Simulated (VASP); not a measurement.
# SnF4 (I4/mmm) in VASP: further runs

The runs below take SnF4 through single point, with r2SCAN.

All numbers are computed with VASP 6.6.1; they aren't measurements. Logs are shortened: lines on timing, memory, paths and dates and some standing lists are left out, and cuts for length are marked.

### 1 The cell of the first run

The structure is tetragonal, space group I4/mmm (No. 139). Conventional cell: a = 4.077 Å, b = 4.077 Å, c = 7.865 Å, α = 90.00°, β = 90.00°, γ = 90.00°. Sn (site symmetry 4/mmm) has 6 F at 1.89 to 2.04 Å within 2.5 Å. Within 2.5 Å of F (site symmetry 4mm) lie 1 Sn at 1.89 Å. Within 2.7 Å of F (site symmetry mmm) lie 2 Sn at 2.04 Å.

### 2 Single point, r2SCAN

Contents of POSCAR:

```
SnF4
1.0
   -2.0384752681      2.0384752681      3.9323476906
    2.0384752681     -2.0384752681      3.9323476906
    2.0384752681      2.0384752681     -3.9323476906
Sn F
1 4
Direct
    0.0000000000      0.0000000000      0.0000000000
    0.2398429355      0.2398429355      0.0000000000
    0.7601570645      0.7601570645      0.0000000000
    0.5000000000      0.0000000000      0.5000000000
    0.0000000000      0.5000000000      0.5000000000
```

Contents of INCAR.step1:

```
SYSTEM = SnF4
ALGO = Normal ; EDIFF = 1E-4
ENCUT = 520 ; GGA = PE
ISMEAR = -1 ; LASPH = .True.
LCHARG = .False. ; LREAL = .False.
LWAVE = .True. ; NBANDS = 29
NELM = 100 ; PREC = Accurate
SIGMA = 0.02
```

Contents of INCAR.step2:

```
SYSTEM = SnF4
ALGO = Normal ; EDIFF = 1E-6
ENCUT = 520 ; ISIF = 2
ISMEAR = -1 ; ISTART = 1
LASPH = .True. ; LCHARG = .True.
LELF = .True. ; LMIXTAU = .True.
LREAL = .False. ; LVHAR = .True.
LWAVE = .False. ; METAGGA = R2SCAN
NBANDS = 29 ; NELM = 100
PREC = Accurate ; SIGMA = 0.02
```

Contents of KPOINTS:

```
k-points
0
Gamma
  8 8 8
  0 0 0
```

Potentials or basis: VASP PAW PBE potentials, release 64 (Sn_d, F).

Launch:

```bash
$ cat potpaw_PBE.64/Sn_d/POTCAR potpaw_PBE.64/F/POTCAR > POTCAR
$ cp INCAR.step1 INCAR
$ mpirun -np 1 vasp_std > vasp.out
$ cp INCAR.step2 INCAR
$ mpirun -np 1 vasp_std > vasp.out
```

OUTCAR:

```text
SYSTEM = SnF4
   EDIFF = 1E-6
   ENCUT = 520
   ISIF = 2
   ISMEAR = -1
   ISTART = 1
   LASPH = .True.
   LREAL = .False.
   METAGGA = R2SCAN
   NELM = 100
   PREC = Accurate

 ion  position               nearest neighbor table
   1  0.000  0.000  0.000-   2 1.89   3 1.89   4 2.04   5 2.04   5 2.04   4 2.04
   2  0.240  0.240  0.000-   1 1.89
   3  0.760  0.760  0.000-   1 1.89
   4  0.500  0.000  0.500-   1 2.04   1 2.04
   5  0.000  0.500  0.500-   1 2.04   1 2.04

  LATTYP: Found a body centered tetragonal cell.
 ALAT       =     4.0769505362
 C/A-ratio  =     1.9290632328

  Lattice vectors:

 A1 = (  -2.0384752681,   2.0384752681,   3.9323476906)
 A2 = (   2.0384752681,  -2.0384752681,   3.9323476906)
 A3 = (   2.0384752681,   2.0384752681,  -3.9323476906)

Analysis of symmetry for initial positions (statically):
=====================================================================
 Subroutine PRICEL returns:
 Original cell was already a primitive cell.

 Routine SETGRP: Setting up the symmetry group for a
 body centered tetragonal supercell.

 Subroutine GETGRP returns: Found 16 space group operations
 (whereof 16 operations were pure point group operations)
 out of a pool of 16 trial point group operations.

The static configuration has the point symmetry D_4h.

Analysis of symmetry for dynamics (positions and initial velocities):
=====================================================================
 Subroutine PRICEL returns:
 Original cell was already a primitive cell.

 Routine SETGRP: Setting up the symmetry group for a
 body centered tetragonal supercell.

 Subroutine GETGRP returns: Found 16 space group operations
 (whereof 16 operations were pure point group operations)
 out of a pool of 16 trial point group operations.

The dynamic configuration has the point symmetry D_4h.

 Subroutine INISYM returns: Found 16 space group operations
 (whereof 16 operations are pure point group operations),
 and found     1 'primitive' translations

----------------------------------------------------------------------------------------

                                     Primitive cell

  volume of cell :      65.3616

  direct lattice vectors                    reciprocal lattice vectors
    -2.038475268  2.038475268  3.932347691     0.000000000  0.245281367  0.127150506
     2.038475268 -2.038475268  3.932347691     0.245281367  0.000000000  0.127150506
     2.038475268  2.038475268 -3.932347691     0.245281367  0.245281367  0.000000000

  length of vectors
     4.875871327  4.875871327  4.875871327     0.276279207  0.276279207  0.346880236

  position of ions in fractional coordinates (direct lattice)
     0.000000000  0.000000000  0.000000000
     0.239842936  0.239842936  0.000000000
     0.760157064  0.760157064  0.000000000
     0.500000000  0.000000000  0.500000000
     0.000000000  0.500000000  0.500000000

  ion indices of the primitive-cell ions
   primitive index   ion index
                 1           1
                 2           2
                 3           3
                 4           4
                 5           5

----------------------------------------------------------------------------------------

 KPOINTS: k-points

Automatic generation of k-mesh.
 Grid dimensions read from file:
 generate k-points for:    8    8    8

 Generating k-lattice:

  Cartesian coordinates                     Fractional coordinates (reciprocal lattice)
     0.000000000  0.030660171  0.015893813     0.125000000  0.000000000  0.000000000
     0.030660171  0.000000000  0.015893813     0.000000000  0.125000000  0.000000000
     0.030660171  0.030660171  0.000000000     0.000000000  0.000000000  0.125000000

  Length of vectors
     0.034534901  0.034534901  0.043360029

  Shift w.r.t. Gamma in fractional coordinates (k-lattice)
     0.000000000  0.000000000  0.000000000

 Subroutine IBZKPT returns following result:
 ===========================================

 Found     59 irreducible k-points:

 Following reciprocal coordinates:
            Coordinates               Weight
  0.000000  0.000000  0.000000      1.000000
  0.125000 -0.000000  0.000000      8.000000
  0.250000 -0.000000  0.000000      8.000000
  0.375000 -0.000000  0.000000      8.000000
  0.500000 -0.000000  0.000000      4.000000
  0.125000  0.125000  0.000000      8.000000
[... 16 lines left out ...]
  0.250000  0.125000  0.125000     16.000000
  0.375000  0.125000  0.125000      8.000000
 [... further k-points ...]
   k-points           NKPTS =     59   k-points in BZ     NKDIM =     59   number of bands    NBANDS=     29
   number of dos      NEDOS =    301   number of ions     NIONS =      5
   total plane-waves  NPLWV =  46656
   dimension x,y,z NGX =    36 NGY =   36 NGZ =   36
   dimension x,y,z NGXF=    72 NGYF=   72 NGZF=   72
   ions per type =               1   4
   NGX,Y,Z   is equivalent  to a cutoff of  12.27, 12.27, 12.27 a.u.
   NGXF,Y,Z  is equivalent  to a cutoff of  24.55, 24.55, 24.55 a.u.
 SYSTEM =  SnF4
   PREC   = accura    normal or accurate (medium, high low for compatibility)
   ISTART =      1    job   : 0-new  1-cont  2-samecut
   ICHARG =      0    charge: 1-file 2-atom 10-const
   ISPIN  =      1    spin polarized calculation?
   LNONCOLLINEAR =      F non collinear calculations
   LSORBIT =      F    spin-orbit coupling
   LASPH  =      T    aspherical Exc in radial PAW
   ENCUT  =  520.0 eV  38.22 Ry    6.18 a.u.   9.07  9.07  9.07*2*pi/ulx,y,z
   NELM   =    100;   NELMIN=  2; NELMDL=  0     # of ELM steps
   EDIFF  = 0.1E-05   stopping-criterion for ELM
   LREAL  =      F    real-space projection
   EDIFFG = 0.1E-04   stopping-criterion for IOM
   NSW    =      0    number of steps for IOM
   IBRION =     -1    ionic relax: 0-MD 1-quasi-New 2-CG
   NFREE  =      0    steps in history (QN), initial steepest desc. (CG)
   ISIF   =      2    stress and relaxation
   ISYM   =      2    0-nonsym 1-usesym 2-fastsym
   POTIM  = 0.5000    time-step for ionic-motion
   TEBEG  =    0.0;   TEEND  =   0.0 temperature during run
   PSTRESS=    0.0 pullay stress
   NELECT =      42.0000    total number of electrons
   NUPDOWN=      -1.0000    fix difference up-down
   EMIN   =  10.00;   EMAX   =-10.00  energy-range for DOS
   EFERMI =   0.00;   METHOD = LEGACY
   ISMEAR =    -1;   SIGMA  =   0.02  broadening in eV -4-tet -1-fermi 0-gaus
   EFERMI_NEDOS =   21; number of points for ismear=-14 and -15
   IALGO  =     38    algorithm
   IMIX   =      4    mixing-type and parameters
     AMIX     =   0.40;   BMIX     =  1.00
     AMIX_MAG =   1.60;   BMIX_MAG =  1.00
  volume/ion in A,a.u.               =      13.07        88.22
  Fermi-wavevector in a.u.,A,eV,Ry     =   1.412701  2.669618 27.153485  1.995725
  Thomas-Fermi vector in A             =   2.534423
   LORBIT       =      0    0 simple, 1 ext, 2 COOP (PROOUT), +10 PAW based schemes
   METAGGA = R2SCAN    functional components
   LHFCALC =     F    Hartree Fock is set to
   AEXX    =    0.0000 exact exchange contribution
   IVDW    =     0    specifies the selected vdW correction
   LEPSILON=     F    determine dielectric tensor
   LRPA    =     F    only Hartree local field effects (RPA)
 non-spin polarized calculation
  energy-cutoff  :      520.00
  volume of cell :       65.36
 maximum number of plane-waves:      1794
   NGX = 19   NGY = 19   NGZ = 19

 number of electron      42.0000008 magnetization

 Free energy of the ion-electron system (eV)
  ---------------------------------------------------
  ext. energy  EPLUGINS =         0.00000000
  ---------------------------------------------------
  free energy    TOTEN  =       -50.07684085 eV

  energy without entropy =      -50.07684085  energy(sigma->0) =      -50.07684085

 E-fermi :  -0.1962     XC(G=0): -10.3242

 val. band max:       -0.6481293264   @ k =   0.5000   0.5000   0.0000
 cond. band min:       3.5346969766   @ k =   0.0000   0.0000   0.0000
 fundamental gap:      4.1828263030
 Fermi energy:        -0.1962338404

 k-point     1 :       0.0000    0.0000    0.0000
  band No.  band energies     occupation
      1     -23.9164      2.00000
      2     -23.8649      2.00000
      3     -23.1028      2.00000
      4     -21.6597      2.00000
      5     -20.1413      2.00000
      6     -19.9741      2.00000
[... 21 lines left out ...]
     28      16.4223      0.00000
     29      16.5335      0.00000

 k-point     2 :       0.1250   -0.0000    0.0000
  band No.  band energies     occupation
      1     -23.8988      2.00000
      2     -23.8068      2.00000
      3     -23.0879      2.00000
      4     -21.6795      2.00000
      5     -20.1438      2.00000
      6     -19.9764      2.00000
[... 21 lines left out ...]
     28      16.2532      0.00000
     29      16.5982      0.00000

 k-point     3 :       0.2500   -0.0000    0.0000
  band No.  band energies     occupation
      1     -23.8922      2.00000
      2     -23.6128      2.00000
      3     -23.0498      2.00000
      4     -21.7293      2.00000
      5     -20.1498      2.00000
      6     -19.9819      2.00000
[... 21 lines left out ...]
     28      16.3040      0.00000
     29      16.7542      0.00000

 k-point     4 :       0.3750   -0.0000    0.0000
  band No.  band energies     occupation
      1     -23.8907      2.00000
      2     -23.3796      2.00000
      3     -23.0093      2.00000
      4     -21.7833      2.00000
      5     -20.1558      2.00000
      6     -19.9879      2.00000
[... 21 lines left out ...]
     28      16.6789      0.00000
     29      16.9122      0.00000

 k-point     5 :       0.5000   -0.0000    0.0000
  band No.  band energies     occupation
      1     -23.8904      2.00000
      2     -23.2670      2.00000
      3     -22.9930      2.00000
      4     -21.8071      2.00000
      5     -20.1583      2.00000
      6     -19.9931      2.00000
[... 21 lines left out ...]
     28      16.9770      0.00000
     29      17.0081      0.00000
[... 510 lines left out ...]
     28      16.5503      0.00000
     29      16.9054      0.00000

 k-point    22 :       0.1250    0.1250    0.1250
  band No.  band energies     occupation
      1     -23.6373      2.00000
      2     -23.5887      2.00000
      3     -23.0338      2.00000
      4     -21.7523      2.00000
      5     -20.1585      2.00000
      6     -19.9826      2.00000
[... 21 lines left out ...]
     28      15.9740      0.00000
     29      17.1509      0.00000

 k-point    23 :       0.2500    0.1250    0.1250
  band No.  band energies     occupation
      1     -23.6148      2.00000
      2     -23.3753      2.00000
      3     -23.0046      2.00000
      4     -21.7906      2.00000
      5     -20.1645      2.00000
      6     -20.0291      2.00000
[... 21 lines left out ...]
     28      16.1124      0.00000
     29      17.4198      0.00000

 k-point    24 :       0.3750    0.1250    0.1250
  band No.  band energies     occupation
      1     -23.6145      2.00000
      2     -23.2612      2.00000
      3     -22.9947      2.00000
      4     -21.8075      2.00000
      5     -20.1707      2.00000
      6     -20.1669      2.00000
[... 21 lines left out ...]
     28      16.3545      0.00000
     29      17.4027      0.00000

 [... further k-points ...]
[... 5 lines left out ...]
  --------------------------------------------------------------------------------------
  -------------------------------------------------------------------------------------
  Total        0.1943644      0.1943644      1.0548161      0.0000000      0.0000000      0.0000000
  in kB        4.7643597      4.7643597     25.8561896      0.0000000      0.0000000      0.0000000
  external PRESSURE =      11.7949697 kB  Pullay stress =       0.0000000 kB

 VOLUME and BASIS-vectors are now :
 -----------------------------------------------------------------------------
  energy-cutoff  :      520.00
  volume of cell :       65.36
      direct lattice vectors                 reciprocal lattice vectors
    -2.038475268  2.038475268  3.932347691     0.000000000  0.245281367  0.127150506
     2.038475268 -2.038475268  3.932347691     0.245281367  0.000000000  0.127150506
     2.038475268  2.038475268 -3.932347691     0.245281367  0.245281367  0.000000000

 POSITION                                       TOTAL-FORCE (eV/Angst)
 -----------------------------------------------------------------------------------
      0.00000      0.00000      0.00000        -0.000000     -0.000000     -0.000000
      0.00000      0.00000      1.88629        -0.000000     -0.000000      0.337300
      0.00000      0.00000      5.97840         0.000000      0.000000     -0.337300
      0.00000      2.03848      0.00000        -0.000000     -0.000000     -0.000000
      2.03848      0.00000      0.00000        -0.000000     -0.000000     -0.000000
 -----------------------------------------------------------------------------------
    total drift:                               -0.000000     -0.000000      0.000000

  FREE ENERGIE OF THE ION-ELECTRON SYSTEM (eV)
  ---------------------------------------------------
  free  energy   TOTEN  =       -50.0768408496 eV

  energy  without entropy=      -50.0768408496  energy(sigma->0) =      -50.07684085
```

Wall time 3.1 min (1 thread of Intel Xeon 6975P-C (Granite Rapids), shared host); peak memory 0.27 GiB.

Results:

* Free energy: -50.0768 eV
* Pressure: 1.2 GPa
* Largest force: 0.337 eV/Å
* Band gap on the k mesh: 4.18 eV, indirect (least direct gap 4.41 eV)

Forces on the atoms (eV/Å):
```
Sn   0.000  0.000  0.000
F    0.000  0.000  0.337
F    0.000  0.000 -0.337
F    0.000  0.000  0.000
F    0.000  0.000  0.000
```

Levels at points of the mesh, in eV from the valence-band top:
| k point | band 18 | band 19 | band 20 | band 21 | band 22 | band 23 | band 24 | band 25 |
| --- | --- | --- | --- | --- | --- | --- | --- | --- |
| (0.00, 0.00, 0.00) | -1.19 | -1.18 | -0.22 | -0.22 | 4.18 | 12.66 | 13.82 | 13.82 |
| (0.50, 0.00, 0.00) | -0.77 | -0.73 | -0.60 | -0.48 | 6.90 | 10.38 | 12.99 | 13.38 |
| (0.50, 0.50, 0.00) | -0.87 | -0.59 | -0.26 | 0.00 | 8.73 | 9.79 | 10.39 | 12.30 |
| (0.50, 0.50, 0.50) | -1.00 | -1.00 | -0.15 | -0.15 | 5.40 | 11.42 | 13.60 | 14.34 |

Caveat: the PAW data sets were made with another functional, which shifts forces and pressure a little; spin-orbit coupling is left out, which moves the levels of the heavy elements. A k mesh can miss the band edges.

### 3 Single point, r2SCAN

Contents of POSCAR:

```
SnF4
1.0
   -2.0384752700      2.0384752700      3.9323476900
    2.0384752700     -2.0384752700      3.9323476900
    2.0384752700      2.0384752700     -3.9323476900
Sn F
1 4
Direct
    0.0000000000      0.0000000000      0.0000000000
    0.2398429400      0.2398429400      0.0000000000
    0.7601570600      0.7601570600      0.0000000000
    0.5000000000      0.0000000000      0.5000000000
    0.0000000000      0.5000000000      0.5000000000
```

Contents of INCAR.step1:

```
SYSTEM = SnF4
ALGO = Normal ; EDIFF = 1E-4
ENCUT = 520 ; GGA = PE
ISMEAR = -1 ; LASPH = .TRUE.
LCHARG = .FALSE. ; LREAL = .FALSE.
LWAVE = .TRUE. ; NBANDS = 29
NELM = 80 ; PREC = Accurate
SIGMA = 0.02
```

Contents of INCAR.step2:

```
SYSTEM = SnF4
ALGO = Normal ; EDIFF = 1E-6
ENCUT = 520 ; ISIF = 2
ISMEAR = -1 ; ISTART = 1
LASPH = .TRUE. ; LCHARG = .FALSE.
LMIXTAU = .TRUE. ; LREAL = .FALSE.
LWAVE = .FALSE. ; METAGGA = R2SCAN
NBANDS = 29 ; NELM = 80
PREC = Accurate ; SIGMA = 0.02
```

Contents of KPOINTS:

```
k-points
0
G
  10 10 10
  0 0 0
```

Potentials or basis: VASP PAW PBE potentials, release 64 (Sn_d, F).

Launch:

```bash
$ cat potpaw_PBE.64/Sn_d/POTCAR potpaw_PBE.64/F/POTCAR > POTCAR
$ cp INCAR.step1 INCAR
$ mpirun -np 1 vasp_std > vasp.out
$ cp INCAR.step2 INCAR
$ mpirun -np 1 vasp_std > vasp.out
```

Run time: 5.6 min. Hardware: 1 thread of Intel Xeon 6975P-C (Granite Rapids), shared host; peak memory 0.32 GiB.

It converged, with:

```
Free energy            : -50.0768 eV
Pressure               : 1.2 GPa
Largest force          : 0.337 eV/Å
Band gap on the k mesh : 4.18 eV, indirect (least direct gap 4.41 eV)
```

Forces on the atoms (eV/Å):
```
Sn   0.000  0.000  0.000
F    0.000  0.000  0.337
F    0.000  0.000 -0.337
F    0.000  0.000  0.000
F    0.000  0.000  0.000
```

Stress tensor (GPa, compression positive):
```
0.48 0.00 0.00
0.00 0.48 0.00
0.00 0.00 2.59
```

Levels at points of the mesh, in eV from the valence-band top:
```tsv
k point	band 17	band 18	band 19	band 20	band 21	band 22	band 23	band 24	band 25	band 26
(0.00, 0.00, 0.00)	-1.19	-1.19	-1.18	-0.22	-0.22	4.18	12.66	13.82	13.82	15.24
(0.50, 0.00, 0.00)	-1.20	-0.77	-0.73	-0.60	-0.48	6.90	10.38	12.99	13.38	15.07
(0.50, 0.50, 0.00)	-1.44	-0.87	-0.59	-0.26	0.00	8.73	9.79	10.39	12.30	15.03
(0.50, 0.50, 0.50)	-1.92	-1.00	-1.00	-0.15	-0.15	5.40	11.42	13.60	14.34	14.34
```

Caveat: the PAW data sets were made with another functional, which shifts forces and pressure a little; spin-orbit coupling is left out, which moves the levels of the heavy elements.
